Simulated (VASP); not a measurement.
# SiC: G0W0, by functional

SiC, P6_3mc (no. 186), 4 atoms in the cell.

| Functional | Quasiparticle gap on the mesh (eV) | Gap of the starting point on the mesh (eV) | Quasiparticle gap at the zone centre (eV) | Starting gap at the zone centre (eV) | Correction of the gap between the band edges on the mesh (eV) | Time (s) |
|---|---|---|---|---|---|---|
| LDA | 2.89 | 2.13 | 5.52 | 4.54 | 0.76 | 53 |
| PBE | 2.91 | 2.26 | 5.56 | 4.57 | 0.65 | 53 |
| PBEsol | 2.91 | 2.10 | 5.55 | 4.52 | 0.81 | 51 |
| r2SCAN | 3.07 | 2.62 | 5.79 | 5.13 | 0.45 | 106 |
| HSE06 | 3.31 | 3.16 | 6.05 | 5.78 | 0.15 | 319 |
| PBE0 | 3.57 | 3.93 | 6.32 | 6.57 | -0.37 | 234 |
| HSE03 | 3.23 | 2.92 | 5.96 | 5.50 | 0.31 | 280 |
| B3LYP | 3.41 | 3.95 | 6.19 | 6.33 | -0.54 | 256 |

Limits: band edges that lie off the 3 × 3 × 2 mesh are missed.

## Input of the first row

INCAR.step1:
```
PREC = Accurate
ENCUT = 500
ISMEAR = 0
SIGMA = 0.05
LASPH = True
LREAL = False
GGA = CA
ALGO = Normal
EDIFF = 1E-8
NELM = 150
LWAVE = True
LCHARG = False
KPAR = 2
```

INCAR.step2, as INCAR.step1 but for:
```
- ALGO = Normal
- NELM = 150
+ ALGO = Exact
+ NELM = 1
+ ISTART = 1
+ NBANDS = 196
+ LOPTICS = True
```

INCAR.step3:
```
PREC = Accurate
ENCUT = 500
ISMEAR = 0
SIGMA = 0.05
LASPH = True
LREAL = False
GGA = CA
ALGO = EVGW0
NBANDS = 196
NBANDSGW = 12
ENCUTGW = 160
NOMEGA = 96
PRECFOCK = Fast
ISTART = 1
LWAVE = False
LCHARG = False
NELMGW = 1
OMEGAMAX = 30
KPAR = 2
```

KPOINTS:
```
k-points
0
Gamma
  3 3 2
```

POSCAR:
```
SiC
1.0
    3.0760000000      0.0000000000      0.0000000000
   -1.5380000000      2.6638941420      0.0000000000
    0.0000000000      0.0000000000      5.0480000000
Si C
2 2
Direct
    0.6666666667      0.3333333333      0.5000000000
    0.3333333333      0.6666666667      0.0000000000
    0.6666666667      0.3333333333      0.8850000000
    0.3333333333      0.6666666667      0.3850000000
```

Commands (each step's output is kept before the next begins):
```
cat potpaw_LDA.64/Si_GW/POTCAR potpaw_LDA.64/C_GW/POTCAR > POTCAR
cp INCAR.step1 INCAR
mpirun -np 4 vasp_std > vasp.out
cp INCAR.step2 INCAR
mpirun -np 4 vasp_std > vasp.out
cp INCAR.step3 INCAR
mpirun -np 4 vasp_std > vasp.out
```

Changes of row 4 against the first:
```
(all steps)
- GGA = CA
+ METAGGA = R2SCAN
+ LMIXTAU = True
- cat potpaw_LDA.64/Si_GW/POTCAR potpaw_LDA.64/C_GW/POTCAR > POTCAR
+ cat potpaw_PBE.64/Si_GW/POTCAR potpaw_PBE.64/C_GW/POTCAR > POTCAR
```

VASP 6.6.1 took 53 s on 4 cores (AMD EPYC 7R43 (Zen 3)), a shared host.
